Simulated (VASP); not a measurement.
# Au (Gold): molecular dynamics, part 3 of 3

Wanted: temperature and structure of Au (Gold) along a short trajectory. The start is a cell from a database of measured crystal structures.

VASP 6.6.1; PBE; plane waves and PAW (Au).

So far. Step 2 (Relax the host): The run ended after 3 ionic steps, 0.034 eV below its first step, once forces and stress met EDIFFG = -0.02. Step 3 (Relax the host again, on a new basis): The start already met the threshold, so nothing moved.

The database entry behind the starting cell differs from later determinations by our own check (0.1 to 0.3 % short, probably kX units), so it need not match the best structure at ambient conditions.

### 4. Molecular dynamics (continued)

Parts of OUTCAR (step 4):

```text
 Found      8 irreducible k-points:

   k-points           NKPTS =      8   k-points in BZ     NKDIM =      8   number of bands    NBANDS=    178

   dimension x,y,z NGX =    32 NGY =   32 NGZ =   32
   dimension x,y,z NGXF=    64 NGYF=   64 NGZF=   64

   ENCUT  =  220.0 eV  16.17 Ry    4.02 a.u.  10.66 10.66 10.66*2*pi/ulx,y,z

   NELECT =     297.0000    total number of electrons

 E-fermi :   8.6663

 k-point     1 :       0.0000    0.0000    0.0000
  band No.  band energies     occupation
    ...
    146       6.9195      1.99646
    147       6.9374      1.99622
    148       6.9853      1.99550
    149       7.0402      1.99451
    150       7.2089      1.98991
    151      10.7284      0.00113
    152      10.7460      0.00106
    153      10.9019      0.00060
    154      10.9751      0.00046
    155      10.9872      0.00044
    ...

 k-point     2 :       0.5000    0.0000    0.0000
  band No.  band energies     occupation
    ...
    146       8.2479      1.64024
    147       8.3348      1.53783
    148       8.3884      1.46512
    149       8.4865      1.31496
    150       8.6194      1.08484
    151       9.2997      0.18285
    152       9.4700      0.10295
    153       9.6865      0.04830
    154       9.8707      0.02507
    155       9.8977      0.02275
    ...

  Total       20.3925393      9.9547200     14.8326544     -0.7713766     -0.2587042     -3.7235759
  in kB       67.4124248     32.9077121     49.0328931     -2.5499701     -0.8552086    -12.3091722
  external PRESSURE =      49.7843433 kB  Pullay stress =       0.0000000 kB

  energy-cutoff  :      220.00
  volume of cell :      484.67
      direct lattice vectors                 reciprocal lattice vectors
     0.000000000  6.234533774  6.234533774    -0.080198459  0.080198459  0.080198459
     6.234533774  0.000000000  6.234533774     0.080198459 -0.080198459  0.080198459
     6.234533774  6.234533774  0.000000000     0.080198459  0.080198459 -0.080198459

 POSITION                                       TOTAL-FORCE (eV/Angst)
 -----------------------------------------------------------------------------------
      6.21087      6.21789      0.10936        -0.054162      0.160270      0.183312
      2.25877      8.01172      5.76692         0.215751      0.650409      2.026554
      4.19718      4.20777      0.11898        -0.058091     -0.756729     -0.387491
      1.93222      0.29235      1.90327         0.399148     -0.918280      0.237697
      4.16468      8.06484      8.43127        -0.203878      0.913338     -1.461890
      6.12580      3.88526      2.35892         1.086956      1.283490     -1.069164
     10.16373      6.55941      4.36389        -0.280458     -0.274926      1.298154
      6.38312      8.07207     10.29237        -0.534873     -0.166947      0.603199
      8.49095     10.14560     10.29950        -1.682127      1.823209      1.672050
      6.15798      2.17065      8.25237         1.434946      0.875988      0.274802
      2.23983      3.97811      1.82232        -1.645842     -0.363006      0.578881
     10.20274      6.16551      8.14760         1.499148     -0.923107      1.492965
      8.20751      8.26759      4.17492        -0.337040      1.544419     -0.178591
      4.10015      3.96455      3.99906        -0.559543      0.322456      0.831646
      6.22786      6.52131      4.03934         0.159600     -1.608215     -0.091310
     10.36761      8.46033      6.69750         1.483817     -0.235640     -2.564831
      6.42593      4.05157      5.69633        -0.508244      0.351586      1.241596
      8.14007      6.51252      6.48596        -0.893312     -0.807102     -0.934780
     11.93128     10.85289     10.45896         3.134274     -1.619808      1.710212
      1.99270      5.90795      4.24172         0.174942     -0.981892     -0.996874
      4.35986      8.45172      4.11127         0.991387     -0.589444      0.922127
      2.34923      3.96470      6.20737        -1.195920      1.648450      0.280521
      4.41316      6.04532      5.96156        -0.383227      0.032527      0.825493
      6.33209      8.62298      6.29655        -0.424948     -0.494127     -0.126842
     10.24006     10.77772      8.63723        -0.920737     -0.038640     -4.062908
      6.06482      6.16302      8.41612         1.754613      0.388138     -2.146660
      8.65224      8.23161      8.57267        -2.672362     -0.241892     -0.161175
 -----------------------------------------------------------------------------------
    total drift:                               -0.020182     -0.025479     -0.003307

  FREE ENERGIE OF THE ION-ELECTRON SYSTEM (eV)
  ---------------------------------------------------
  free  energy   TOTEN  =       -80.2852880314 eV

  energy  without entropy=      -77.6465417605  energy(sigma->0) =      -78.96591490

[... 7 further parts left out ...]
```

The trajectory, sampled:

```
time (fs)  T (K)  potential (meV/atom)  conserved (meV/atom)
      2.0   3200                   0.0                  0.00
     22.0   2872                  40.8                  0.02
     42.0   1872                 165.4                  0.07
     62.0    990                 275.3                  0.14
     82.0   1135                 257.1                  0.06
    102.0   1585                 201.0                  0.05
    122.0   1793                 175.3                  0.07
    142.0   1678                 189.5                  0.08
    160.0   1316                 234.6                  0.12
    180.0   1127                 258.2                  0.16
    200.0   1452                 217.8                  0.14
    220.0   1905                 161.3                  0.16
    240.0   2103                 136.8                  0.19
    260.0   1947                 156.2                  0.22
    280.0   1617                 197.3                  0.27
    300.0   1433                 220.3                  0.28
```

Mean square displacement at the end: Au 0.14 Å².

Positions (Å) and forces (eV/Å) at 300.0 fs:

```xyz
27
Lattice="0.000 6.235 6.235 6.235 0.000 6.235 6.235 6.235 0.000" Properties=species:S:1:pos:R:3:forces:R:3 pbc="T T T"
Au    6.211    6.218    0.109   -0.054    0.160    0.183
Au    2.259    8.012    5.767    0.216    0.650    2.027
Au    4.197    4.208    0.119   -0.058   -0.757   -0.387
Au    1.932    0.292    1.903    0.399   -0.918    0.238
Au    4.165    8.065    8.431   -0.204    0.913   -1.462
Au    6.126    3.885    2.359    1.087    1.283   -1.069
Au   10.164    6.559    4.364   -0.280   -0.275    1.298
Au    6.383    8.072   10.292   -0.535   -0.167    0.603
Au    8.491   10.146   10.300   -1.682    1.823    1.672
Au    6.158    2.171    8.252    1.435    0.876    0.275
Au    2.240    3.978    1.822   -1.646   -0.363    0.579
Au   10.203    6.166    8.148    1.499   -0.923    1.493
Au    8.208    8.268    4.175   -0.337    1.544   -0.179
Au    4.100    3.965    3.999   -0.560    0.322    0.832
Au    6.228    6.521    4.039    0.160   -1.608   -0.091
Au   10.368    8.460    6.698    1.484   -0.236   -2.565
Au    6.426    4.052    5.696   -0.508    0.352    1.242
Au    8.140    6.513    6.486   -0.893   -0.807   -0.935
Au   11.931   10.853   10.459    3.134   -1.620    1.710
Au    1.993    5.908    4.242    0.175   -0.982   -0.997
Au    4.360    8.452    4.111    0.991   -0.589    0.922
Au    2.349    3.965    6.207   -1.196    1.648    0.281
Au    4.413    6.045    5.962   -0.383    0.033    0.825
Au    6.332    8.623    6.297   -0.425   -0.494   -0.127
Au   10.240   10.778    8.637   -0.921   -0.039   -4.063
Au    6.065    6.163    8.416    1.755    0.388   -2.147
Au    8.652    8.232    8.573   -2.672   -0.242   -0.161
```

This step gave:

- electronic cycles: 625
- electrons: 297
- mean temperature over the second half: 1627 K
- mean potential energy over the second half: -2.998 eV/atom
- drift of conserved energy: 1.128 meV/atom/ps

Second half of the stage. Table of pair distribution g(r), Au-Au by r; read off at these points:

| r (Å) | pair distribution g(r), Au-Au |
| --- | --- |
| 0.04 | 0 |
| 0.30 | 0 |
| 0.64 | 0 |
| 0.90 | 0 |
| 1.16 | 0 |
| 1.41 | 0 |
| 1.76 | 0 |
| 2.01 | 0 |
| 2.27 | 0 |
| 2.61 | 1.71 |
| 2.79 | 3.62 |
| 2.87 | 3.15 |
| 3.13 | 1.91 |
| 3.39 | 0.762 |
| 3.73 | 0.446 |
| 3.99 | 0.491 |
| 4.24 | 0.455 |
| 4.59 | 0.779 |
| 4.84 | 1.35 |
| 5.01 | 1.70 |
| 5.10 | 1.69 |
| 5.36 | 1.19 |
| 5.70 | 0.806 |
| 5.96 | 0.99 |

Beyond half the shortest lattice vector, 4.4 Å, g(r) counts periodic images.

From every step, with the plain mean of all displacements taken off; figures from the saved frames alone differ a little. Table of mean square displacement, Au by time:

| time (fs) | mean square displacement, Au (Å²) |
| --- | --- |
| 10 | 0.0039 |
| 20 | 0.0151 |
| 30 | 0.0323 |
| 40 | 0.0533 |
| 50 | 0.0748 |
| 60 | 0.0938 |
| 70 | 0.108 |
| 80 | 0.119 |
| 90 | 0.126 |
| 100 | 0.131 |
| 110 | 0.135 |
| 120 | 0.140 |
| 130 | 0.145 |
| 140 | 0.151 |
| 150 | 0.157 |
| 160 | 0.161 |
| 170 | 0.164 |
| 180 | 0.163 |
| 190 | 0.159 |
| 200 | 0.153 |
| 210 | 0.146 |
| 220 | 0.140 |
| 230 | 0.135 |
| 240 | 0.132 |
| 250 | 0.131 |
| 260 | 0.133 |
| 270 | 0.135 |
| 280 | 0.139 |
| 290 | 0.142 |

### 5. Results

```
stage 1 (nve, from 3200 K) : mean temperature over the second half 1627 K
```

Over the second half of the last stage the temperature averages 1627 K (no thermostat; its first frame stands at 3200 K). The stage lasts 298 fs, and over its second half the mean square displacements average 0.15 Å² for Au. In the last stage all atoms vibrate about fixed places. The run is short and the cell small, so averages carry sampling noise and a crystal can overheat past its melting point. Pair distances beyond half the cell's width count periodic images.

Measured cost of the runs behind these results (VASP, PBE, Au), all on 4 MPI ranks of Intel Xeon 6975P-C (Granite Rapids), shared host:

| run | atoms | k-mesh | cutoff | runs | wall time |
| --- | --- | --- | --- | --- | --- |
| cell relaxation | 1 | 8×8×8 | 350 eV | 2 | 1 to 1.8 s each |
| dynamics of 150 steps | 27 | 2×2×2 | 220 eV | 1 | 12 min |

[Lines on the potential files, build, host, timing and source positions are cut from VASP's logs without a mark.]

[Logs are printed without paths, hosts, clocks, repeated set-up lines and the standing remarks that a program may print on its own settings, such as how far it seeks lower states.]

[Hosts, paths, dates, database ids (printed as entryN), source tags and the programs' standing remarks are cut or masked in the printed files.]

[Runs that stopped without an error message from VASP are left out.]
